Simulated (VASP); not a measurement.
# WAu (C2/m) in VASP: single point with r2SCAN

Aim: the single point of WAu with r2SCAN.

Everything below comes from runs of VASP 6.6.1. Logs are shortened: lines on timing, memory, paths and dates and some standing lists are left out, and cuts for length are marked.

### 1 The cell of the first run

The structure is monoclinic, space group C2/m (No. 12). The conventional cell has a = 5.051 Å, b = 2.916 Å, c = 18.636 Å, α = 90.00°, β = 96.78°, γ = 90.00°. Within 3.8 Å of Au (site symmetry m) lie 3 W at 2.85 Å and 9 Au at 2.91 to 2.92 Å. Within 3.8 Å of Au (site symmetry m) lie 12 Au at 2.91 to 2.93 Å. W (site symmetry m) has 9 W at 2.58 to 2.97 Å and 3 Au at 2.85 Å within 3.4 Å. Within 3.4 Å of W (site symmetry m) lie 12 W at 2.58 to 2.97 Å.

### 2 Single point, r2SCAN

Contents of POSCAR:

```
WAu
1.0
    2.9161950877     -0.0000063422     -0.0080043224
   -1.4581030364      2.5255085417      0.0000000000
   10.7050961203      6.1805901268     18.4667695415
Au W
4 4
Direct
    0.5185652953      0.2592826476      0.0283832692
    0.5581891762      0.2790945881      0.1568921870
    0.5951507725      0.2975753862      0.2864113744
    0.6347746534      0.3173873267      0.4149202922
    0.6980067948      0.3490033974      0.5389673642
    0.6033612251      0.3016806125      0.6607477090
    0.5499787235      0.2749893618      0.7825558524
    0.4553331539      0.2276665769      0.9043361972
```

Contents of INCAR.step1:

```
  PREC = Accurate
  ENCUT = 520
  ISMEAR = 0
  SIGMA = 0.1
  LREAL = F
  LASPH = T
  NELM = 100
  NBANDS = 60
  GGA = PE
  ALGO = Normal
  EDIFF = 1E-4
  LWAVE = T
  LCHARG = F
  KPAR = 4
```

Contents of INCAR.step2:

```
  PREC = Accurate
  ENCUT = 520
  EDIFF = 1E-6
  ISMEAR = 0
  SIGMA = 0.1
  LREAL = F
  LASPH = T
  NELM = 100
  ALGO = Normal
  ISIF = 2
  LWAVE = F
  LCHARG = T
  METAGGA = R2SCAN
  LMIXTAU = T
  LVHAR = T
  NBANDS = 60
  ISTART = 1
  KPAR = 4
```

Contents of KPOINTS:

```
Automatic mesh
0
Gamma
  12 12 2
```

Potentials or basis: VASP PAW PBE potentials, release 64 (Au, W_sv).

Run with:

```console
> cat potpaw_PBE.64/Au/POTCAR potpaw_PBE.64/W_sv/POTCAR > POTCAR
> cp INCAR.step1 INCAR
> mpirun -np 4 vasp_std > vasp.out
> cp INCAR.step2 INCAR
> mpirun -np 4 vasp_std > vasp.out
```

OUTCAR:

```text
PREC = Accurate
   ENCUT = 520
   EDIFF = 1E-6
   ISMEAR = 0
   LREAL = F
   LASPH = T
   NELM = 100
   ISIF = 2
   METAGGA = R2SCAN
   ISTART = 1

 ion  position               nearest neighbor table
   1  0.519  0.259  0.028-   8 2.85   8 2.85   8 2.85   2 2.91   2 2.91   2 2.91
   2  0.558  0.279  0.157-   1 2.91   1 2.91   1 2.91   3 2.93   3 2.93   3 2.93
   3  0.595  0.298  0.286-   4 2.91   4 2.91   4 2.91   2 2.93   2 2.93   2 2.93
   4  0.635  0.317  0.415-   5 2.85   5 2.85   5 2.85   3 2.91   3 2.91   3 2.91
   5  0.698  0.349  0.539-   6 2.58   4 2.85   4 2.85   4 2.85   6 2.97   6 2.97
   6  0.603  0.302  0.661-   5 2.58   7 2.63   7 2.93   7 2.93   5 2.97   5 2.97
   7  0.550  0.275  0.783-   8 2.58   6 2.63   6 2.93   6 2.93   8 2.97   8 2.97
   8  0.455  0.228  0.904-   7 2.58   1 2.85   1 2.85   1 2.85   7 2.97   7 2.97

  LATTYP: Found a base centered monoclinic cell.
 ALAT       =     5.0510170834
 B/A-ratio  =     0.5773502692
 C/A-ratio  =     3.6895995636
 COS(beta)  =    -0.1180794373

  Lattice vectors:

 A1 = (  -2.9161950877,   0.0000063422,   0.0080043224)
 A2 = (  -1.4580920513,  -2.5255021995,   0.0080043224)
 A3 = (   1.9565218423,   1.1295984122,  18.4987868311)

Analysis of symmetry for initial positions (statically):
=====================================================================
 Subroutine PRICEL returns:
 Original cell was already a primitive cell.

 Routine SETGRP: Setting up the symmetry group for a
 base centered monoclinic supercell.

 Subroutine GETGRP returns: Found  4 space group operations
 (whereof  2 operations were pure point group operations)
 out of a pool of  4 trial point group operations.

The static configuration has the point symmetry C_1h.
 The point group associated with its full space group is C_2h.

Analysis of symmetry for dynamics (positions and initial velocities):
=====================================================================
 Subroutine PRICEL returns:
 Original cell was already a primitive cell.

 Routine SETGRP: Setting up the symmetry group for a
 base centered monoclinic supercell.

 Subroutine GETGRP returns: Found  4 space group operations
 (whereof  2 operations were pure point group operations)
 out of a pool of  4 trial point group operations.

The dynamic configuration has the point symmetry C_1h.
 The point group associated with its full space group is C_2h.

 Subroutine INISYM returns: Found  4 space group operations
 (whereof  2 operations are pure point group operations),
 and found     1 'primitive' translations

----------------------------------------------------------------------------------------

                                     Primitive cell

  volume of cell :     136.2938

  direct lattice vectors                    reciprocal lattice vectors
     2.916195088 -0.000006342 -0.008004322     0.342187061  0.197561792 -0.264485557
    -1.458103036  2.525508542  0.000000000    -0.000362117  0.395750788 -0.132242779
    10.705096120  6.180590127 18.466769541     0.000148319  0.000085632  0.054036683

  length of vectors
     2.916206073  2.916206073 22.222069088     0.475473717  0.417261273  0.054036954

  position of ions in fractional coordinates (direct lattice)
     0.518565295  0.259282648  0.028383269
     0.558189176  0.279094588  0.156892187
     0.595150772  0.297575386  0.286411374
     0.634774653  0.317387327  0.414920292
     0.698006795  0.349003397  0.538967364
     0.603361225  0.301680613  0.660747709
     0.549978723  0.274989362  0.782555852
     0.455333154  0.227666577  0.904336197

  ion indices of the primitive-cell ions
   primitive index   ion index
                 1           1
                 2           2
                 3           3
                 4           4
                 5           5
                 6           6
                 7           7
                 8           8

----------------------------------------------------------------------------------------

 KPOINTS: Automatic mesh

Automatic generation of k-mesh.
 Grid dimensions read from file:
 generate k-points for:   12   12    2

 Generating k-lattice:

  Cartesian coordinates                     Fractional coordinates (reciprocal lattice)
     0.028515588  0.016463483 -0.022040463     0.083333333 -0.000000000  0.000000000
    -0.000030176  0.032979232 -0.011020232     0.000000000  0.083333333 -0.000000000
     0.000074160  0.000042816  0.027018342     0.000000000  0.000000000  0.500000000

  Length of vectors
     0.039622810  0.034771773  0.027018477

  Shift w.r.t. Gamma in fractional coordinates (k-lattice)
     0.000000000  0.000000000  0.000000000

 Subroutine IBZKPT returns following result:
 ===========================================

 Found     86 irreducible k-points:

 Following reciprocal coordinates:
            Coordinates               Weight
  0.000000  0.000000  0.000000      1.000000
  0.083333  0.000000 -0.000000      2.000000
  0.166667 -0.000000 -0.000000      2.000000
  0.250000 -0.000000 -0.000000      2.000000
  0.333333  0.000000 -0.000000      2.000000
  0.416667 -0.000000 -0.000000      2.000000
[... 16 lines left out ...]
  0.166667  0.250000 -0.000000      4.000000
  0.250000  0.250000 -0.000000      4.000000
 [... further k-points ...]
   k-points           NKPTS =     86   k-points in BZ     NKDIM =     86   number of bands    NBANDS=     60
   number of dos      NEDOS =    301   number of ions     NIONS =      8
   total plane-waves  NPLWV =  96768
   dimension x,y,z NGX =    24 NGY =   24 NGZ =  168
   dimension x,y,z NGXF=    48 NGYF=   48 NGZF=  336
   ions per type =               4   4
   NGX,Y,Z   is equivalent  to a cutoff of  13.68, 13.68, 12.57 a.u.
   NGXF,Y,Z  is equivalent  to a cutoff of  27.36, 27.36, 25.14 a.u.
 SYSTEM =  unknown system
   PREC   = accura    normal or accurate (medium, high low for compatibility)
   ISTART =      1    job   : 0-new  1-cont  2-samecut
   ICHARG =      0    charge: 1-file 2-atom 10-const
   ISPIN  =      1    spin polarized calculation?
   LNONCOLLINEAR =      F non collinear calculations
   LSORBIT =      F    spin-orbit coupling
   LASPH  =      T    aspherical Exc in radial PAW
   ENCUT  =  520.0 eV  38.22 Ry    6.18 a.u.   5.42  5.42 41.32*2*pi/ulx,y,z
   NELM   =    100;   NELMIN=  2; NELMDL=  0     # of ELM steps
   EDIFF  = 0.1E-05   stopping-criterion for ELM
   LREAL  =      F    real-space projection
   EDIFFG = 0.1E-04   stopping-criterion for IOM
   NSW    =      0    number of steps for IOM
   IBRION =     -1    ionic relax: 0-MD 1-quasi-New 2-CG
   NFREE  =      0    steps in history (QN), initial steepest desc. (CG)
   ISIF   =      2    stress and relaxation
   ISYM   =      2    0-nonsym 1-usesym 2-fastsym
   POTIM  = 0.5000    time-step for ionic-motion
   TEBEG  =    0.0;   TEEND  =   0.0 temperature during run
   PSTRESS=    0.0 pullay stress
   NELECT =     100.0000    total number of electrons
   NUPDOWN=      -1.0000    fix difference up-down
   EMIN   =  10.00;   EMAX   =-10.00  energy-range for DOS
   EFERMI =   0.00;   METHOD = LEGACY
   ISMEAR =     0;   SIGMA  =   0.10  broadening in eV -4-tet -1-fermi 0-gaus
   EFERMI_NEDOS =   21; number of points for ismear=-14 and -15
   IALGO  =     38    algorithm
   IMIX   =      4    mixing-type and parameters
     AMIX     =   0.40;   BMIX     =  1.00
     AMIX_MAG =   1.60;   BMIX_MAG =  1.00
  volume/ion in A,a.u.               =      17.04       114.97
  Fermi-wavevector in a.u.,A,eV,Ry     =   1.476554  2.790283 29.663595  2.180213
  Thomas-Fermi vector in A             =   2.591067
   LORBIT       =      0    0 simple, 1 ext, 2 COOP (PROOUT), +10 PAW based schemes
   METAGGA = R2SCAN    functional components
   LHFCALC =     F    Hartree Fock is set to
   AEXX    =    0.0000 exact exchange contribution
   IVDW    =     0    specifies the selected vdW correction
   LEPSILON=     F    determine dielectric tensor
   LRPA    =     F    only Hartree local field effects (RPA)
 non-spin polarized calculation
 Gauss-broadening in eV      SIGMA  =   0.10
  energy-cutoff  :      520.00
  volume of cell :      136.29
 maximum number of plane-waves:      3741
 NGX is ok and might be reduce to    24
   NGX = 11   NGY = 11   NGZ = 83

 number of electron     100.0000001 magnetization

 Free energy of the ion-electron system (eV)
  ---------------------------------------------------
  ext. energy  EPLUGINS =         0.00000000
  ---------------------------------------------------
  free energy    TOTEN  =      -405.35442595 eV

  energy without entropy =     -405.33439116  energy(sigma->0) =     -405.34440856

 E-fermi :   9.7209     XC(G=0): -14.0522

 val. band max:        9.7202792507   @ k =   0.2500   0.2500  -0.0000
 cond. band min:       9.7291930178   @ k =  -0.0833   0.1667   0.5000
 fundamental gap:      0.0089137671
 Fermi energy:         9.7209427672

 k-point     1 :       0.0000    0.0000    0.0000
  band No.  band energies     occupation
      1     -66.2491      2.00000
      2     -66.2455      2.00000
      3     -66.0642      2.00000
      4     -65.9857      2.00000
      5     -30.3858      2.00000
      6     -30.1211      2.00000
[... 52 lines left out ...]
     59      12.2584      0.00000
     60      12.4738      0.00000

 k-point     2 :       0.0833    0.0000   -0.0000
  band No.  band energies     occupation
      1     -66.2445      2.00000
      2     -66.2412      2.00000
      3     -66.0596      2.00000
      4     -65.9834      2.00000
      5     -30.3676      2.00000
      6     -30.1160      2.00000
[... 52 lines left out ...]
     59      11.7486      0.00000
     60      12.5971      0.00000

 k-point     3 :       0.1667   -0.0000   -0.0000
  band No.  band energies     occupation
      1     -66.2319      2.00000
      2     -66.2293      2.00000
      3     -66.0467      2.00000
      4     -65.9771      2.00000
      5     -30.3217      2.00000
      6     -30.1051      2.00000
[... 1312 lines left out ...]
     59      13.7001      0.00000
     60      13.8699      0.00000

 k-point    24 :       0.2500    0.2500   -0.0000
  band No.  band energies     occupation
      1     -66.1822      2.00000
      2     -66.1814      2.00000
      3     -65.9913      2.00000
      4     -65.9508      2.00000
      5     -30.2887      2.00000
      6     -30.0757      2.00000
[... 52 lines left out ...]
     59      14.3908      0.00000
     60      14.7006      0.00000

 [... further k-points ...]

------------------------ aborting loop because EDIFF is reached ----------------------------------------

  FORCE on cell =-STRESS in cart. coord.  units (eV):
  Direction    XX          YY          ZZ          XY          YZ          ZX
  --------------------------------------------------------------------------------------
  -------------------------------------------------------------------------------------
  Total       -3.7681409     -3.2787601      0.6596555     -0.4238162      0.0458606      0.0794266
  in kB      -44.2956959    -38.5428688      7.7544603     -4.9820944      0.5391065      0.9336848
  external PRESSURE =     -25.0280348 kB  Pullay stress =       0.0000000 kB

 VOLUME and BASIS-vectors are now :
 -----------------------------------------------------------------------------
  energy-cutoff  :      520.00
  volume of cell :      136.29
      direct lattice vectors                 reciprocal lattice vectors
     2.916195088 -0.000006342 -0.008004322     0.342187061  0.197561792 -0.264485557
    -1.458103036  2.525508542  0.000000000    -0.000362117  0.395750788 -0.132242779
    10.705096120  6.180590127 18.466769541     0.000148319  0.000085632  0.054036683

 POSITION                                       TOTAL-FORCE (eV/Angst)
 -----------------------------------------------------------------------------------
      1.43802      0.83024      0.52000        -0.002588     -0.001494      0.021536
      2.90039      1.67454      2.89282        -0.000635     -0.000366     -0.000478
      4.36774      2.52172      5.28433         0.000635      0.000366      0.000478
      5.83010      3.36601      7.65716         0.002588      0.001494     -0.021536
      7.29634      4.21254      9.94740        -0.011617     -0.006707     -0.024573
      8.39301      4.84570     12.19705        -0.001458     -0.000842     -0.003344
      9.58022      5.53114     14.44688         0.001458      0.000842      0.003344
     10.67688      6.16430     16.69652         0.011617      0.006707      0.024573
 -----------------------------------------------------------------------------------
    total drift:                                0.000004      0.000003     -0.000006

  FREE ENERGIE OF THE ION-ELECTRON SYSTEM (eV)
  ---------------------------------------------------
  free  energy   TOTEN  =      -405.3544259544 eV

  energy  without entropy=     -405.3343911557  energy(sigma->0) =     -405.34440856
```

Run time: 29 min. Hardware: 4 MPI ranks of AMD EPYC 9755, shared host; peak memory 0.68 GiB.

Results:

- Free energy: -405.3544 eV
- Pressure: -2.5 GPa
- Largest force: 0.028 eV/Å
- Band gap on the k mesh: zero (bands 50 and 51 overlap by 1.82 eV)

Forces in eV/Å, atoms in the order of the input:
```
Au  -0.003 -0.001  0.022
Au  -0.001  0.000  0.000
Au   0.001  0.000  0.000
Au   0.003  0.001 -0.022
W   -0.012 -0.007 -0.025
W   -0.001 -0.001 -0.003
W    0.001  0.001  0.003
W    0.012  0.007  0.025
```

Levels at points of the mesh, in eV from the Fermi level:
| k point | band 47 | band 48 | band 49 | band 50 | band 51 | band 52 | band 53 | band 54 |
| --- | --- | --- | --- | --- | --- | --- | --- | --- |
| (0.00, 0.00, 0.00) | -1.36 | -0.92 | -0.91 | -0.73 | -0.38 | -0.37 | -0.36 | 0.08 |
| (0.50, 0.00, 0.00) | -0.64 | 0.10 | 0.16 | 0.61 | 0.64 | 0.91 | 1.03 | 1.36 |
| (0.00, 0.50, 0.00) | -0.33 | -0.22 | 0.67 | 0.83 | 0.91 | 1.03 | 1.11 | 2.16 |
| (0.00, 0.00, 0.50) | -0.97 | -0.92 | -0.91 | -0.57 | -0.49 | -0.38 | -0.36 | -0.08 |
| (0.50, 0.00, 0.50) | -0.63 | -0.57 | 0.57 | 0.60 | 0.64 | 0.75 | 1.07 | 1.33 |
| (0.00, 0.50, 0.50) | -0.14 | 0.00 | 0.58 | 0.86 | 0.90 | 1.00 | 1.14 | 2.15 |

Caveat: the stress differs along the axes, from -4 to 1 GPa; the PAW data sets were made with another functional, which shifts forces and pressure a little; spin-orbit coupling is left out, which moves the levels of the heavy elements.
